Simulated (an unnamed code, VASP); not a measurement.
# Cross-check of Al2O3 (R-3c) between VASP and the unnamed code

Wanted: the spread between two codes on one cell, functional and k mesh. The cell is taken from a series of runs on this material, whose earlier steps may have relaxed, scaled, displaced or heated it; both programs get it as it stands.

Calculated with the unnamed code; plane waves, with VASP 6.6.1 beside it; PBE.

## (1) Set-up

It takes space group R-3c (No. 167, trigonal). Conventional cell: a = 4.805 Å, b = 4.805 Å, c = 13.116 Å, α = 90.00°, β = 90.00°, γ = 120.00°. Nearest to Al lie 6 O at 1.87 to 1.99 Å. Nearest to O lie 4 Al at 1.87 to 1.99 Å. Farther neighbours and most contacts between anions are not listed.

Coordinates:

```xyz
10
Lattice="2.4025 1.3871 4.3721 -2.4025 1.3871 4.3721 0.0000 -2.7742 4.3721" Properties=species:S:1:pos:R:3 pbc="T T T"
Al    0.0000    0.0001    8.4980
Al    0.0000    0.0001   11.1760
Al    0.0000    0.0001    1.9399
Al    0.0000    0.0001    4.6179
O     0.9311   -1.3868    5.4649
O     1.6670    0.1131    7.6510
O    -1.6669   -0.1130    5.4649
O     0.7360    1.5000    5.4649
O    -0.7359   -1.4999    7.6510
O    -0.9310    1.3870    7.6510
```

## (2) VASP: relaxation of cell and atoms, PBE

The relaxed volume is the usual yardstick between codes: in a stiff, nearly cubic crystal its relative difference is about their pressure difference at one cell divided by the bulk modulus.

Lines of VASP's logs that name or quote its potential files are left out.

The input, INCAR:

```
SYSTEM = Al2O3
PREC = Accurate
ENCUT = 600
EDIFF = 1E-07
NELM = 120
ISMEAR = 0
SIGMA = 0.01
LREAL = .FALSE.
ALGO = Normal
GGA = PE
NBANDS = 34
LORBIT = 11
LWAVE = .FALSE.
LCHARG = .FALSE.
ISIF = 3
IBRION = 2
NSW = 80
EDIFFG = -0.005
LASPH = .TRUE.
GGA_COMPAT = .FALSE.
NELMIN = 4
EFERMI = MIDGAP
KPAR = 2
```

The input, POSCAR:

```
Al2O3
1.0
    2.4025140000      1.3870920000      4.3720840000
   -2.4025140000      1.3870920000      4.3720840000
    0.0000000000     -2.7741840000      4.3720840000
Al O
4 6
Direct
    0.6479129099      0.6478985003      0.6478840907
    0.8520870901      0.8520726805      0.8520582709
    0.1479129099      0.1478985003      0.1478840907
    0.3520870901      0.3520726805      0.3520582709
    0.4437830596      0.0562499500      0.7499237616
    0.9438304788      0.2499855904      0.5561407019
    0.0561695211      0.7499855904      0.4438016596
    0.7500474192      0.4437212307      0.0561881212
    0.2499525808      0.5562499500      0.9437542404
    0.5562169404      0.9437212307      0.2500186000
```

The input, KPOINTS:

```
Automatic mesh
0
Gamma
7 7 7
0 0 0
```

PAW data sets: Al and O (PBE family, release 64).

Launch:

```bash
$ mpirun -np 2 vasp_std
```

Numbers of over 12 decimals in the logs are rounded to 6 here.

The program printed:

```text
[banner, memory and clock lines left out]
running    2 mpi-ranks, on    1 nodes
 distrk:  each k-point on    1 cores,    2 groups
 distr:  one band on    1 cores,    1 groups

 POSCAR found type information on POSCAR AlO
 POSCAR found :  2 types and      10 ions
 LDA part: xc-table for (Slater+PW92), standard interpolation
 POSCAR, INCAR and KPOINTS ok, starting setup
 FFT: planning ... GRIDC
 FFT: planning ... GRID_SOFT
 FFT: planning ... GRID
 WAVECAR not read
 entering main loop
       N       E                     dE             d eps       ncg     rms          rms(c)
DAV:   1     0.253360575338E+03    0.25336E+03   -0.27593E+04  6800   0.151E+03
DAV:   2    -0.682081408578E+02   -0.32157E+03   -0.30965E+03  8766   0.304E+02
DAV:   3    -0.826776008243E+02   -0.14469E+02   -0.14414E+02  8714   0.664E+01
DAV:   4    -0.827973594698E+02   -0.11976E+00   -0.11968E+00  8360   0.691E+00
DAV:   5    -0.827988318840E+02   -0.14724E-02   -0.14721E-02  8634   0.772E-01    0.174E+01
DAV:   6    -0.747660403382E+02    0.80328E+01   -0.29859E+01  8252   0.292E+01    0.592E+00
DAV:   7    -0.748106195591E+02   -0.44579E-01   -0.84475E-01  8284   0.460E+00    0.327E+00
DAV:   8    -0.748274957526E+02   -0.16876E-01   -0.89011E-02  8164   0.234E+00    0.682E-01
DAV:   9    -0.748314343464E+02   -0.39386E-02   -0.21351E-02  8726   0.802E-01    0.310E-01
DAV:  10    -0.748321131215E+02   -0.67878E-03   -0.85407E-04  7610   0.178E-01    0.727E-02
DAV:  11    -0.748320694762E+02    0.43645E-04   -0.39115E-04  8588   0.113E-01    0.226E-02
DAV:  12    -0.748320724997E+02   -0.30235E-05   -0.23346E-05  8106   0.292E-02    0.626E-03
DAV:  13    -0.748320718694E+02    0.63027E-06   -0.42295E-06  8608   0.114E-02    0.127E-03
DAV:  14    -0.748320717448E+02    0.12468E-06   -0.19003E-07  6340   0.273E-03    0.730E-04
DAV:  15    -0.748320718212E+02   -0.76450E-07   -0.18307E-08  4858   0.880E-04
   1 F= -.74832072E+02 E0= -.74832072E+02  d E =-.748321E+02
 curvature:   0.00 expect dE= 0.000E+00 dE for cont linesearch  0.000E+00
 trial: gam= 0.00000 g(F)=  0.415E-04 g(S)=  0.740E-05 ort = 0.000E+00 (trialstep = 0.100E+01)
 search vector abs. value=  0.489E-04
 bond charge predicted
       N       E                     dE             d eps       ncg     rms          rms(c)
DAV:   1    -0.748321034260E+02   -0.31681E-04   -0.31036E-03  7076   0.346E-01    0.173E-02
DAV:   2    -0.748321045533E+02   -0.11273E-05   -0.61352E-05  8800   0.458E-02    0.100E-02
DAV:   3    -0.748321024568E+02    0.20965E-05   -0.24085E-06  8636   0.114E-02    0.348E-03
DAV:   4    -0.748321023355E+02    0.12126E-06   -0.97376E-07  8720   0.604E-03    0.806E-04
DAV:   5    -0.748321023269E+02    0.85874E-08   -0.78520E-08  4236   0.175E-03
   2 F= -.74832102E+02 E0= -.74832102E+02  d E =-.305057E-04
 trial-energy change:   -0.000031  1 .order   -0.000031   -0.000049   -0.000012
 step:   1.3376(harm=  1.3376)  dis= 0.00082  next Energy=   -74.832105 (dE=-0.327E-04)
 reached required accuracy - stopping structural energy minimisation
```

OUTCAR, selected parts (step 2):

```text
ion  position               nearest neighbor table
   1  0.648  0.648  0.648-  10 1.87   9 1.87   6 1.87   7 1.99   8 1.99   5 1.99   2 2.68   4 2.82
                             4 2.82   4 2.82   2 3.25   2 3.25   2 3.25
   2  0.852  0.852  0.852-   9 1.87  10 1.87   6 1.87   7 1.99   8 1.99   5 1.99   1 2.68   3 2.82
                             3 2.82   3 2.82   1 3.25   1 3.25   1 3.25
   3  0.148  0.148  0.148-   8 1.87   5 1.87   7 1.87   6 1.99   9 1.99  10 1.99   4 2.68   2 2.82
                             2 2.82   2 2.82   4 3.25   4 3.25   4 3.25
   4  0.352  0.352  0.352-   5 1.87   8 1.87   7 1.87   6 1.99   9 1.99  10 1.99   3 2.68   1 2.82
                             1 2.82   1 2.82   3 3.25   3 3.25   3 3.25
   5  0.444  0.056  0.750-   4 1.87   3 1.87   1 1.99   2 1.99
   6  0.944  0.250  0.556-   2 1.87   1 1.87   3 1.99   4 1.99
   7  0.056  0.750  0.444-   3 1.87   4 1.87   1 1.99   2 1.99
   8  0.750  0.444  0.056-   3 1.87   4 1.87   1 1.99   2 1.99
   9  0.250  0.556  0.944-   2 1.87   1 1.87   3 1.99   4 1.99
  10  0.556  0.944  0.250-   1 1.87   2 1.87   3 1.99   4 1.99

  LATTYP: Found a trigonal (rhomboedric) cell.
 ALAT       =     5.1779548318
 COS(alpha) =     0.5694284460

 Subroutine GETGRP returns: Found  4 space group operations
 (whereof  1 operations were pure point group operations)

The static configuration has the point symmetry C_1 .
 The point group associated with its full space group is C_2h.

 Found    100 irreducible k-points:

   k-points           NKPTS =    100   k-points in BZ     NKDIM =    100   number of bands    NBANDS=     34

   dimension x,y,z NGX =    42 NGY =   42 NGZ =   42
   dimension x,y,z NGXF=    84 NGYF=   84 NGZF=   84

   ENCUT  =  600.0 eV  44.10 Ry    6.64 a.u.  10.34 10.34 10.34*2*pi/ulx,y,z

   NELECT =      48.0000    total number of electrons

 k-points in reciprocal lattice and weights: Automatic mesh
   0.00000000  0.00000000  0.00000000       0.003
   0.14285714 -0.00000000  0.00000000       0.012
  -0.00000000  0.14285714  0.00000000       0.006
   0.28571429  0.00000000  0.00000000       0.012
   0.00000000  0.28571429  0.00000000       0.006
   0.42857143  0.00000000  0.00000000       0.012
   0.00000000  0.42857143  0.00000000       0.006
   0.14285714  0.14285714  0.00000000       0.012
  -0.14285714  0.00000000 -0.14285714       0.006
[...]
-0.42857143  0.42857143  0.42857143       0.012
   0.42857143 -0.42857143  0.42857143       0.006

 average (electrostatic) potential at core
       1 -71.8832       2 -71.8832       3 -71.8832       4 -71.8832       5 -67.3424
       6 -67.3428       7 -67.3428       8 -67.3424       9 -67.3424      10 -67.3424

 E-fermi :   8.7572

 k-point     1 :       0.0000    0.0000    0.0000
  band No.  band energies     occupation
    ...
     20       5.3596      2.00000
     21       5.3597      2.00000
     22       5.7876      2.00000
     23       5.7881      2.00000
     24       5.8202      2.00000
     25      11.6942      0.00000
     26      14.7406      0.00000
     27      16.2111      0.00000
     28      17.1064      0.00000
     29      17.1065      0.00000
    ...

 k-point     2 :       0.1429   -0.0000    0.0000
  band No.  band energies     occupation
    ...
     20       5.1036      2.00000
     21       5.2058      2.00000
     22       5.5332      2.00000
     23       5.7652      2.00000
     24       5.7891      2.00000
     25      12.1758      0.00000
     26      15.1154      0.00000
     27      15.8857      0.00000
     28      16.8736      0.00000
     29      16.9089      0.00000
    ...

 k-point     3 :      -0.0000    0.1429    0.0000
  band No.  band energies     occupation
    ...
     20       5.1037      2.00000
     21       5.2055      2.00000
     22       5.5337      2.00000
     23       5.7648      2.00000
     24       5.7888      2.00000
     25      12.1759      0.00000
     26      15.1155      0.00000
     27      15.8856      0.00000
     28      16.8740      0.00000
     29      16.9082      0.00000
    ...

  Total        0.0063105      0.0080921     -0.0173768      0.0015429      0.0026019     -0.0045066
  in kB        0.1156524      0.1483036     -0.3184659      0.0282768      0.0476849     -0.0825929
  external PRESSURE =      -0.0181700 kB  Pullay stress =       0.0000000 kB

  energy-cutoff  :      600.00
  volume of cell :       87.42
      direct lattice vectors                 reciprocal lattice vectors
     2.402776439  1.387178748  4.371465186     0.208097101  0.120145340  0.076250436
    -2.402637364  1.387163224  4.371393687    -0.208100147  0.120146685  0.076256630
     0.000056094 -2.774454653  4.371465186    -0.000000358 -0.240290060  0.076250436

 POSITION                                       TOTAL-FORCE (eV/Angst)
 -----------------------------------------------------------------------------------
      0.00021     -0.00004      8.49614        -0.001135      0.001044     -0.004679
      0.00015     -0.00001     11.17497         0.001472     -0.000461      0.004679
      0.00011      0.00002      1.93897        -0.001472      0.000461     -0.004679
      0.00006      0.00005      4.61781         0.001135     -0.001044      0.004679
      0.93143     -1.38722      5.46426         0.001212      0.002070     -0.002402
      1.66718      0.11297      7.64986         0.001077      0.001865      0.000000
     -1.66691     -0.11297      5.46409        -0.001077     -0.001865     -0.000000
      0.73579      1.50015      5.46398         0.001187      0.002085      0.002402
     -0.73553     -1.50014      7.64996        -0.001187     -0.002085     -0.002402
     -0.93116      1.38723      7.64968        -0.001212     -0.002070      0.002402
 -----------------------------------------------------------------------------------
    total drift:                               -0.000000      0.000000      0.000002

  FREE ENERGIE OF THE ION-ELECTRON SYSTEM (eV)
  ---------------------------------------------------
  free  energy   TOTEN  =       -74.8321023269 eV

  energy  without entropy=      -74.8321023269  energy(sigma->0) =      -74.83210233

 reached required accuracy - stopping structural energy minimisation

 total charge
# of ion       s       p       d       tot
------------------------------------------
    1        0.307   0.387   0.000   0.694
    2        0.307   0.387   0.000   0.694
    3        0.307   0.387   0.000   0.694
    4        0.307   0.387   0.000   0.694
    5        1.543   3.628   0.000   5.172
    6        1.543   3.628   0.000   5.172
    7        1.543   3.628   0.000   5.172
    8        1.543   3.628   0.000   5.172
    9        1.543   3.628   0.000   5.172
   10        1.543   3.628   0.000   5.172
--------------------------------------------------
tot         10.487  23.318   0.000  33.805

[... 3 further parts left out ...]
```

CONTCAR:

```
Al2O3
   1.00000000000000
     2.4027764393584965    1.3871787476631521    4.3714651857564482
    -2.4026373637268765    1.3871632240575746    4.3713936871959787
     0.0000560939800357   -2.7744546529400540    4.3714651857510542
  Al              O
     4     6
Direct
     0.6478720379104786    0.6478384010413052    0.6478446311289647
     0.8521265496710382    0.8521327797586977    0.8520991428895243
     0.1478734503289619    0.1478384010413052    0.1478432187104816
     0.3521279620895214    0.3521327797586977    0.3520977304710410
     0.4438111615415248    0.0561861479829590    0.7499882639092504
     0.9438133225603136    0.2499855904000015    0.5561578581396875
     0.0561866773396917    0.7499855904000015    0.4437845033603094
     0.7499829168907525    0.4437850327170422    0.0561600192584781
     0.2500170831092475    0.5561861479829590    0.9437823423415207
     0.5561888384584751    0.9437850327170422    0.2499540976907483
```

(Continued in part 2 of 2.)

[Lines on the potential files, build, host, timing and source positions are cut from VASP's logs without a mark.]

[Logs are printed without paths, hosts, clocks, repeated set-up lines and the standing remarks that a program may print on its own settings, such as how far it seeks lower states.]

[Hosts, paths, dates, database ids (printed as entryN), source tags and the programs' standing remarks are cut or masked in the printed files.]

[VASP runs that did not converge can be left out without a line of their own.]
